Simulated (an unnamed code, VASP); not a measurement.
# Cross-check of MoS2 between VASP and the unnamed code

Aim: how closely do two programs agree when they are given the same cell, functional and k mesh? Of the first pair: The structure shown is the start of the unnamed-code relaxation below; VASP solves that cell, so the two are compared at the walk's first step.

Method: plane waves, with VASP 6.6.1 beside it; PBE, in the unnamed code.

## 1. Starting point

The cell holds 3 atoms: 1 Mo and 2 S. Its edges and angles: a = 3.093 Å, b = 3.093 Å, c = 29.962 Å, α = 90.0°, β = 90.0°, γ = 120.0°. Vacuum lies along c. The height across the vacuum is the one that the program set for its solve, not the one typed.

## 2. The unnamed code: relaxation, PBE

The unnamed code runs on its default PAW (the set named soft_2) files.

The two programs are compared at the cell with which this relaxation starts, whose forces are those of its first step.

input.yaml

```yaml
crystal:
  lattice:
    - [3.09347742, 0.0, 0.0]
    - [-1.5467387, 2.67903003, 0.0]
    - [0.0, 0.0, 19.30763106]
  atoms:
    - { symbol: Mo, position: [0.0, 0.0, 0.50004105] }
    - { symbol: S, position: [0.33333333, 0.66666667, 0.57978623] }
    - { symbol: S, position: [0.33333333, 0.66666667, 0.42021377] }
  periodic: [true, true, false]
kpoints:
  mp_grid: { grid: [10, 10, 1] }
scf:
  occupations: { method: fermi_dirac, width: 0.05 }
hamiltonian:
  xc: pbe
  pseudopotentials: { kind: paw }
output:
  forces: true
  stress: true
relax:
  f_tol: 0.02
  max_steps: 50
  cell: {}
```

Command:

```
$ dft run input.yaml --threads 4 --pin off --max-ram 8192MiB --backend cpu --events-out ev --progress --plain --runs-dir out
```

Numbers of over 12 decimals in the logs are rounded to 6 here.

Output:

```text
Warning: crystal.periodic: the lattice vector that does not repeat stood 0.000° off the slab's normal, 19.308 Å along it as the deck builds it. The run solves the slab on a vector along the normal, 29.962 Å long, with every atom where it was (on the deck's vector they left 16.23 Å outside them, and the widest stretch free of ions among them is 1.54 Å). A fractional position that the run reports is one of the run's ce [...]
crystal.periodic: the lattice vector that does not repeat stood 0.000° off the slab's normal, 19.308 Å along it as the deck builds it. The run solves the slab on a vector along the normal, 29.962 Å long, with every atom where it was (on the deck's vector they left 16.23 Å outside them, and the widest stretch free of ions among them is 1.54 Å). A fractional position that the run reports is one of the run's cell, which [...]
Engine: dft, x86_64-unknown-linux-gnu
Pseudopotentials: kind: paw
Pseudopotential: Mo, paw, valence charge 14, recommended cutoff 420 eV (normal), Mo.paw
Pseudopotential: S, paw, valence charge 6, recommended cutoff 420 eV (normal), S.paw
Functional definition: PBE
  parameter kappa = 0.804
  parameter beta = 0.066725
  exchange = pbe_x(kappa = kappa, mu = beta*pi^2/3)
  correlation = pbe_c(beta = beta)
Crystal: 3 atoms, lattice volume = 248.310 Å³
Basis set: ecut = 420 eV, 4829 PW (Γ), exchange–correlation on 48×48×432 points (8 copies of the dense FFT grid, shifted against one another)
Bands: 17, of which v1, the nominal top of the filled ones, is band 13 counted from 1 (12 counted from 0)
Symmetry: 6 space group operations
Space group: P3m1 (ITA 156), of the structure as read, at distance tolerance 6.3e-5 Å
k-points: 14 of 100 (time reversal used)
Non-local potential: Mo, projectors of the file, l = 0: 3, l = 1: 2, l = 2: 2, l = 3: 1
Non-local potential: S, projectors of the file, l = 0: 2, l = 1: 2, l = 2: 2
PAW form: soft (Blöchl's): semilocal exchange-correlation on the pseudo side does not see the compensation charge
PAW one-centre angular grid: Mo, 590 points (default); XC on 64 Gauss nodes
PAW one-centre angular grid: S, 110 points (default); XC on 64 Gauss nodes
Initial density: superposition of atomic densities (neutral atoms: chi_scale 0, normalization atom), corrected by the library's trained network
Initial wavefunctions: pseudopotential atomic-orbital guess
Functional: x = pbe(κ = 0.804, μ = 0.219515), c = pbe(β = 0.066725)
SCF iter   1: F=—  HF=-6762.672577 eV  |F-HF|=—  |Δ(HF+E_count)|=         —  Δρ=2.87e-3  dr2=1.40e-2  ethr=1.77e-3  ⟨swp⟩=15.3  Hψ=2451  notcnv=0
preconditioner: auto → none  [insulator: Δε(μ)=2.164 eV  Ē_g=8.462 eV  σ=0.050 eV  W_gap=1.00  n_scr=16 (ndim 8)  ℏωp=10.0 eV  f_vac=0.765  D(μ)=0.00/eV (n_scr^D=0)  ε∞_Penn≈2.4]
[...]
SCF iter   5: F=—  HF=-6762.815367 eV  |F-HF|=—  |Δ(HF+E_count)|=   3.41e-4  Δρ=3.60e-4  dr2=3.49e-3  ethr=1.63e-6  ⟨swp⟩=3.4  Hψ=506  notcnv=0
SCF iter   6: F=—  HF=-6762.815107 eV  |F-HF|=—  |Δ(HF+E_count)|=   2.60e-4  Δρ=1.24e-4  dr2=1.32e-4  ethr=1.63e-6  ⟨swp⟩=2.9  Hψ=418  notcnv=0
SCF iter   7: F=—  HF=-6762.815170 eV  |F-HF|=—  |Δ(HF+E_count)|=   6.29e-5  Δρ=4.42e-5  dr2=4.48e-6  ethr=5.06e-7  ⟨swp⟩=2.1  Hψ=339  notcnv=0
SCF iter   8: F=-6762.815170 eV  HF=-6762.815170 eV  |F-HF|=6.59e-8  |Δ(HF+E_count)|=   4.49e-8  Δρ=4.99e-6  dr2=9.87e-8  ethr=1.15e-9  ⟨swp⟩=6.1  Hψ=1554  notcnv=0
SCF 2 converged in 8 iterations: F = -6762.815170 eV  dr2 = 9.87e-8
relax step   2: F+E_penalty+E_count = -6762.81516995 eV  Δ(F+E_penalty+E_count) = -1.348e-1 eV  max|allowed force component| = 4.342e-2 eV/Å  Δτ_max = 0.0180 Å  P = -0.256 N/m  Ω = 264.255 Å³  energy of the carried Pulay correction = -4.011e-4 eV  fix = [c, alpha, beta]  reactions: c -0.000 N/m  (8 SCF iters, dr2 threshold 3.00e-7 eV, accepted)
[...]
relax step   3: F+E_penalty+E_count = -6762.81555372 eV  Δ(F+E_penalty+E_count) = -3.838e-4 eV  max|allowed force component| = 4.349e-2 eV/Å  Δτ_max = 0.0075 Å  P = +0.021 N/m  Ω = 262.828 Å³  energy of the carried Pulay correction = -3.662e-4 eV  fix = [c, alpha, beta]  reactions: c +0.000 N/m  (9 SCF iters, dr2 threshold 1.18e-7 eV, accepted)
[...]
relax step   4: F+E_penalty+E_count = -6762.81568323 eV  Δ(F+E_penalty+E_count) = -1.295e-4 eV  max|allowed force component| = 1.681e-3 eV/Å  Δτ_max = 0.0030 Å  P = -0.009 N/m  Ω = 263.178 Å³  energy of the carried Pulay correction = -3.748e-4 eV  fix = [c, alpha, beta]  reactions: c -0.000 N/m  (7 SCF iters, dr2 threshold 1.18e-7 eV, accepted)
[...]
relax step   5: F+E_penalty+E_count = -6762.81605523 eV  Δ(F+E_penalty+E_count) = -3.720e-4 eV  max|allowed force component| = 1.814e-3 eV/Å  Δτ_max = 0.0000 Å  P = -0.007 N/m  Ω = 263.178 Å³  fix = [c, alpha, beta]  reactions: c -0.000 N/m  stress off target by 7.02e-3 N/m on what of the cell is left free  SCF on the basis re-selected at this cell (its energy is not comparable with the rows above)  (8 SCF iters)
basis re-selected at this cell: Δ(F+E_penalty+E_count) = -3.720e-4 eV, ΔP = +0.002 N/m vs the last step (what re-selecting the basis moved, of the pressure what is left beyond the Pulay correction that the steps carried, after the strain that the cell walked since its last selection, with what the two solves' SCF thresholds leave and, on support functions, any second-order correction that the steps lacked; it is no m [...]
SCF converged after 8 iterations
Free energy (F): -6762.816055 eV
Harris-Foulkes:  -6762.816055 eV  (|F-HF|=5.95e-9)
Internal energy: -6762.816055 eV  (E = F + TS)
E sigma→0 (E₀):  -6762.816055 eV
Fermi energy:    -5.065416 eV
--- Per-component energies (eV) ---
  E_band       = -576.056851
  E_kinetic    = 654.888872
  E_local      = -44007.496331  (includes V_loc(G=0)·N_el)
  E_nonlocal   = 199.061122
  E_hartree    = 21567.548845
  E_xc         = -378.032577
  E_vxc        = -404.340767  (∫ρ·V_xc dr)
  E_paw        = -4401.470295  (= ΣΔE_a)
  E_vpaw       = -153.267468  (= ΣTr[D̂ρ^β])
  E_aug_tail   = 0.000043  (compensation charges beyond the density's cutoff)
  E_ewald      = 19602.684266
  E_smearing   = -0.000000  (= −TS)
  E_closure    = -0.000000  (closes the sum)
  Σ components = -6762.816055   (vs F -6762.816055, Δ=0.00e0)
--- Forces (eV/Å), atoms counted from 1 ---
  atom   1  Mo     0.00000000     0.00000000    -0.00002193
  atom   2  S      0.00000000     0.00000000    -0.00179217
  atom   3  S     -0.00000000     0.00000000     0.00181337
  max |Σ_I F_I| component: 7.26e-7 eV/Å
--- 2D stress c σ (N/m, compression-positive) ---
       -0.007022       0.000000      -0.000000
       -0.000000      -0.007022      -0.000000
       -0.000000      -0.000000      -0.000000
  P = ½ c Tr σ = -0.0070 N/m
--- Relaxed structure (4 steps of the walk, 4 accepted, 1 SCFs on fresh bases) ---
  F+E_penalty+E_count = -6762.81605523 eV   max|allowed force component| = 1.814e-3 eV/Å   (the final SCF, on the basis selected at the relaxed cell)
  cell:  # Å, volume = 263.1781 Å³
    - [3.184745, -5.943839638608132e-9, 0]
    - [-1.592372, 2.758070, 0]
    - [0, 0, 29.961932]
  atoms:
    - { symbol: Mo, position: [-4.9340576389599136e-17, -2.4667976890295017e-17, 0.322212] }
    - { symbol: S, position: [0.333333, 0.666667, 0.374369] }
    - { symbol: S, position: [0.333333, 0.666667, 0.270054] }
```

Elapsed: 6.7 s, on 4 threads of Intel Xeon Platinum 8375C at 2.90GHz (Ice Lake), shared host; peak memory 0.57 GiB.

## 3. VASP: single point, PBE, start cell, pair 1

The same cell, functional, mesh and smearing now go to VASP, with its own data sets.

Lines of VASP's logs that name or quote its potential files are left out.

INCAR

```
SYSTEM = MoS2
PREC = Accurate
ENCUT = 400
EDIFF = 1E-06
NELM = 120
ISMEAR = -1
SIGMA = 0.05
LREAL = .FALSE.
ALGO = Normal
GGA = PE
NBANDS = 19
LASPH = .TRUE.
LORBIT = 11
LWAVE = .FALSE.
LCHARG = .FALSE.
ISIF = 2
LDIPOL = .TRUE.
IDIPOL = 3
DIPOL = 0.5 0.5 0.322
LVHAR = .TRUE.
GGA_COMPAT = .FALSE.
EFERMI = MIDGAP
NELMDL = -8
```

POSCAR

```
MoS2
1.0
    3.0934770000      0.0000000000      0.0000000000
   -1.5467390000      2.6790300000      0.0000000000
    0.0000000000      0.0000000000     29.9619320000
Mo S
1 2
Direct
    0.0000000000      0.0000000000      0.3222291540
    0.3333334411      0.6666666667      0.3736173956
    0.3333334411      0.6666666667      0.2707880119
```

KPOINTS

```
Automatic mesh
0
Gamma
10 10 1
0 0 0
```

Potentials, in the order of the species: Mo_sv and S (PBE family, release 64).

Command:

```
$ mpirun -np 1 vasp_std
```

Output:

```text
[banner, memory and clock lines left out]
running    1 mpi-ranks, on    1 nodes
 distrk:  each k-point on    1 cores,    1 groups
 distr:  one band on    1 cores,    1 groups

 POSCAR found type information on POSCAR MoS
 POSCAR found :  2 types and       3 ions
 LDA part: xc-table for (Slater+PW92), standard interpolation
 POSCAR, INCAR and KPOINTS ok, starting setup
 FFT: planning ... GRIDC
 FFT: planning ... GRID_SOFT
 FFT: planning ... GRID
 WAVECAR not read
 entering main loop
       N       E                     dE             d eps       ncg     rms          rms(c)
DAV:   1     0.135820398306E+03    0.13582E+03   -0.11956E+04   756   0.844E+02
DAV:   2    -0.114269323493E+02   -0.14725E+03   -0.14275E+03   769   0.202E+02
DAV:   3    -0.229508482098E+02   -0.11524E+02   -0.11479E+02   738   0.530E+01
DAV:   4    -0.230774350945E+02   -0.12659E+00   -0.12629E+00   712   0.631E+00
DAV:   5    -0.230801264568E+02   -0.26914E-02   -0.26912E-02   695   0.870E-01
DAV:   6    -0.230802378380E+02   -0.11138E-03   -0.11138E-03   740   0.161E-01
DAV:   7    -0.230802427954E+02   -0.49574E-05   -0.49574E-05   703   0.295E-02
DAV:   8    -0.230802430112E+02   -0.21579E-06   -0.21574E-06   694   0.591E-03    0.276E+01
DAV:   9    -0.220250538577E+02    0.10552E+01   -0.89768E+00   568   0.192E+01    0.984E+00
DAV:  10    -0.218977955009E+02    0.12726E+00   -0.42622E+00   584   0.121E+01    0.646E+00
DAV:  11    -0.217191632354E+02    0.17863E+00   -0.10055E+00   601   0.629E+00    0.169E+00
DAV:  12    -0.217192078976E+02   -0.44662E-04   -0.35347E-02   641   0.115E+00    0.949E-01
DAV:  13    -0.217149504492E+02    0.42574E-02   -0.19082E-02   608   0.904E-01    0.108E-01
DAV:  14    -0.217146100721E+02    0.34038E-03   -0.73606E-04   675   0.191E-01    0.661E-02
[...]
DAV:  19    -0.217149009742E+02   -0.72431E-04   -0.48384E-06   597   0.119E-02    0.716E-03
DAV:  20    -0.217149525944E+02   -0.51620E-04   -0.33382E-06   563   0.829E-03    0.196E-03
DAV:  21    -0.217149807344E+02   -0.28140E-04   -0.10466E-06   556   0.300E-03    0.141E-03
DAV:  22    -0.217149937154E+02   -0.12981E-04   -0.49284E-07   519   0.195E-03    0.626E-04
DAV:  23    -0.217150003259E+02   -0.66105E-05   -0.15985E-07   469   0.114E-03    0.371E-04
DAV:  24    -0.217150049781E+02   -0.46522E-05   -0.12542E-07   490   0.100E-03    0.294E-04
DAV:  25    -0.217150067611E+02   -0.17830E-05   -0.28289E-08   411   0.486E-04    0.406E-04
DAV:  26    -0.217150076811E+02   -0.92004E-06   -0.95870E-09   353   0.442E-04
   1 F= -.21715008E+02 E0= -.21715008E+02  d E =-.150745E-09
```

Parts of OUTCAR (step 3):

```text
ion  position               nearest neighbor table
   1  0.000  0.000  0.322-   2 2.36   2 2.36   2 2.36   3 2.36   3 2.36   3 2.36
   2  0.333  0.667  0.374-   1 2.36   1 2.36   1 2.36
   3  0.333  0.667  0.271-   1 2.36   1 2.36   1 2.36

  LATTYP: Found a hexagonal cell.
 ALAT       =     3.0934770000
 C/A-ratio  =     9.6855195626

 Subroutine GETGRP returns: Found  6 space group operations
 (whereof  6 operations were pure point group operations)

The static configuration has the point symmetry C_3v.

 Found     14 irreducible k-points:

   k-points           NKPTS =     14   k-points in BZ     NKDIM =     14   number of bands    NBANDS=     19

   dimension x,y,z NGX =    20 NGY =   20 NGZ =  196
   dimension x,y,z NGXF=    40 NGYF=   40 NGZF=  392

   ENCUT  =  400.0 eV  29.40 Ry    5.42 a.u.   5.04  5.04 48.86*2*pi/ulx,y,z

   NELECT =      26.0000    total number of electrons

 k-points in reciprocal lattice and weights: Automatic mesh
   0.00000000  0.00000000  0.00000000       0.010
   0.10000000  0.00000000  0.00000000       0.060
   0.20000000  0.00000000  0.00000000       0.060
   0.30000000  0.00000000  0.00000000       0.060
   0.40000000  0.00000000  0.00000000       0.060
   0.50000000  0.00000000  0.00000000       0.030
   0.10000000  0.10000000  0.00000000       0.060
   0.20000000  0.10000000  0.00000000       0.120
   0.30000000  0.10000000  0.00000000       0.120
[...]
0.40000000  0.20000000  0.00000000       0.060
   0.30000000  0.30000000  0.00000000       0.060

 dipolmoment           0.000000      0.000000      0.000067 electrons x Angstroem

 average (electrostatic) potential at core
       1 -84.5682       2 -94.4545       3 -94.4544

 E-fermi :  -2.1762

 k-point     1 :       0.0000    0.0000    0.0000
  band No.  band energies     occupation
    ...
      9      -5.8665      2.00000
     10      -5.0895      2.00000
     11      -4.6441      2.00000
     12      -4.6441      2.00000
     13      -3.2817      2.00000
     14      -0.1144      0.00000
     15      -0.1144      0.00000
     16       0.1957      0.00000
     17       0.1957      0.00000
     18       2.2792      0.00000
    ...

 k-point     2 :       0.1000    0.0000    0.0000
  band No.  band energies     occupation
    ...
      9      -5.7178      2.00000
     10      -5.6908      2.00000
     11      -4.8993      2.00000
     12      -4.2733      2.00000
     13      -3.3406      2.00000
     14      -0.2940      0.00000
     15      -0.2589      0.00000
     16       0.0070      0.00000
     17       0.1687      0.00000
     18       2.5205      0.00000
    ...

 k-point     3 :       0.2000    0.0000    0.0000
  band No.  band energies     occupation
    ...
      9      -6.5645      2.00000
     10      -5.4460      2.00000
     11      -5.2176      2.00000
     12      -4.3217      2.00000
     13      -3.6864      2.00000
     14      -0.8213      0.00000
     15      -0.3771      0.00000
     16      -0.2102      0.00000
     17       0.7448      0.00000
     18       3.1107      0.00000
    ...

  Total        3.8354483      3.8354493      3.2034136     -0.0000007     -0.0000000      0.0000000
  in kB       24.7475629     24.7475690     20.6694687     -0.0000046     -0.0000000      0.0000000
  external PRESSURE =      23.3882002 kB  Pullay stress =       0.0000000 kB

  energy-cutoff  :      400.00
  volume of cell :      248.31
      direct lattice vectors                 reciprocal lattice vectors
     3.093477000  0.000000000  0.000000000     0.323260849  0.186634775  0.000000000
    -1.546739000  2.679030000  0.000000000     0.000000000  0.373269430  0.000000000
     0.000000000  0.000000000 29.961932000     0.000000000  0.000000000  0.033375685

 POSITION                                       TOTAL-FORCE (eV/Angst)
 -----------------------------------------------------------------------------------
      0.00000      0.00000      9.65461         0.000000      0.000000     -0.028401
     -0.00000      1.78602     11.19430         0.000000      0.000000      1.095242
     -0.00000      1.78602      8.11333        -0.000000     -0.000000     -1.066841
 -----------------------------------------------------------------------------------
    total drift:                               -0.000315      0.000004     -0.001200

  FREE ENERGIE OF THE ION-ELECTRON SYSTEM (eV)
  ---------------------------------------------------
  free  energy   TOTEN  =       -21.7150076811 eV

  energy  without entropy=      -21.7150076810  energy(sigma->0) =      -21.71500768

 vacuum level on the upper side and lower side of the slab         2.732         2.731

 total charge
# of ion       s       p       d       tot
------------------------------------------
    1        2.310   6.254   4.059  12.623
    2        1.364   2.371   0.000   3.735
    3        1.364   2.370   0.000   3.735
--------------------------------------------------
tot          5.039  10.995   4.059  20.093

[... 3 further parts left out ...]
```

This run has no spin polarisation, so a moment on Mo, if there is one, isn't seen.

## 4. Side by side

Known differences besides the potentials themselves: the unnamed code cuts the interaction across the vacuum, VASP repeats the sheet with a dipole correction (LDIPOL); the cutoff is 420 eV in the unnamed code and 400 eV in VASP. Total energies have different zeros and are not compared.

Forces (eV/Å; atoms numbered as in POSCAR):

```csv
atom,"unnamed code x, y, z","VASP x, y, z"
Mo1,"0.000, 0.000, -0.028","0.000, 0.000, -0.028"
S2,"0.000, 0.000, 1.110","0.000, 0.000, 1.095"
S3,"0.000, 0.000, -1.082","0.000, 0.000, -1.067"
```

The forces differ by 7.0 meV/Å r.m.s., which is 1.4 % of the r.m.s. force of 0.510 eV/Å (both taken over all components). Where the cell holds vacuum, a pressure given here is an average over it and none of the material.

## 5. The unnamed code: relaxation, PBE

This run makes the geometry at which the two programs are then compared.

The structure compared here is the end of the unnamed-code relaxation.

This is the run of step 2 again, met here at its other cell.

## 6. VASP: single point, PBE, relaxed cell, pair 2

The same cell, functional, mesh and smearing now go to VASP, with its own data sets.

INCAR is that of step 3.

POSCAR

```
MoS2
1.0
    3.1847449197     -0.0000000059      0.0000000000
   -1.5923724547      2.7580700080      0.0000000000
    0.0000000000      0.0000000000     29.9619323700
Mo S
1 2
Direct
    0.0000000000      0.0000000000      0.3222115350
    0.3333333333      0.6666666667      0.3743693444
    0.3333333333      0.6666666667      0.2700536758
```

KPOINTS is that of step 3.

Command:

```
$ mpirun -np 1 vasp_std
```

Output:

```text
[... set-up lines as in an earlier step ...]
 entering main loop
       N       E                     dE             d eps       ncg     rms          rms(c)
DAV:   1     0.135084806908E+03    0.13508E+03   -0.11744E+04   756   0.834E+02
DAV:   2    -0.116911135418E+02   -0.14678E+03   -0.14244E+03   768   0.199E+02
DAV:   3    -0.232474439647E+02   -0.11556E+02   -0.11518E+02   729   0.528E+01
DAV:   4    -0.233736071159E+02   -0.12616E+00   -0.12582E+00   699   0.627E+00
[...]
DAV:  24    -0.218494493811E+02   -0.47013E-05   -0.15696E-07   486   0.109E-03    0.604E-04
DAV:  25    -0.218494504770E+02   -0.10959E-05   -0.14779E-08   377   0.672E-04    0.103E-04
DAV:  26    -0.218494511899E+02   -0.71293E-06   -0.11218E-08   366   0.353E-04
   1 F= -.21849451E+02 E0= -.21849451E+02  d E =-.238122E-08
```

Parts of OUTCAR (step 6):

```text
  Total       -0.1305574     -0.1305574     -0.1541771     -0.0000000      0.0000000      0.0000000
  in kB       -0.7948080     -0.7948080     -0.9386001     -0.0000000      0.0000000      0.0000000
  external PRESSURE =      -0.8427387 kB  Pullay stress =       0.0000000 kB

 POSITION                                       TOTAL-FORCE (eV/Angst)
 -----------------------------------------------------------------------------------
      0.00000      0.00000      9.65408        -0.000000     -0.000000     -0.000000
      0.00000      1.83871     11.21683         0.000000      0.000000     -0.009934
      0.00000      1.83871      8.09133         0.000000      0.000000      0.009934
 -----------------------------------------------------------------------------------
    total drift:                                0.000000     -0.000000      0.001534

  FREE ENERGIE OF THE ION-ELECTRON SYSTEM (eV)
  ---------------------------------------------------
  free  energy   TOTEN  =       -21.8494511899 eV

  energy  without entropy=      -21.8494511875  energy(sigma->0) =      -21.84945119

[... 1 part as in an earlier step ...]

[... 2 further parts left out ...]
[key lines of the parts left out:]
E-fermi :  -2.4446
```

## 7. Side by side

The two programs side by side:

```csv
quantity,unnamed code,VASP,difference
gap on the k mesh (eV),1.794,1.806,-0.012
```

The largest component of a force difference here is 8 meV/Å. A gap on the mesh is an upper bound, since the band edges may lie between its points. Where the cell holds vacuum, a pressure given here is an average over it and none of the material.

## 8. Outcome

| Item | Value |
| --- | --- |
| r.m.s. force difference (single point, PBE, start cell, pair 1) | 1.4 % of the r.m.s. force |
| difference in gap on the k mesh (single point, PBE, relaxed cell, pair 2) | -0.012 eV |

What this shows: The r.m.s. force difference is 1.4 % of the r.m.s. force (single point, PBE, start cell, pair 1), within the 3 % picked in this series as the mark of a large difference. Such differences can come from data sets, numerical settings and the points named under the comparisons, not from the functional's error against experiment.

[Lines on the potential files, build, host, timing and source positions are cut from VASP's logs without a mark.]

[Logs are printed without paths, hosts, clocks, repeated set-up lines and the standing remarks that a program may print on its own settings, such as how far it seeks lower states.]

[Hosts, paths, dates, database ids (printed as entryN), source tags and the programs' standing remarks are cut or masked in the printed files.]

[VASP runs that did not converge can be left out without a line of their own.]
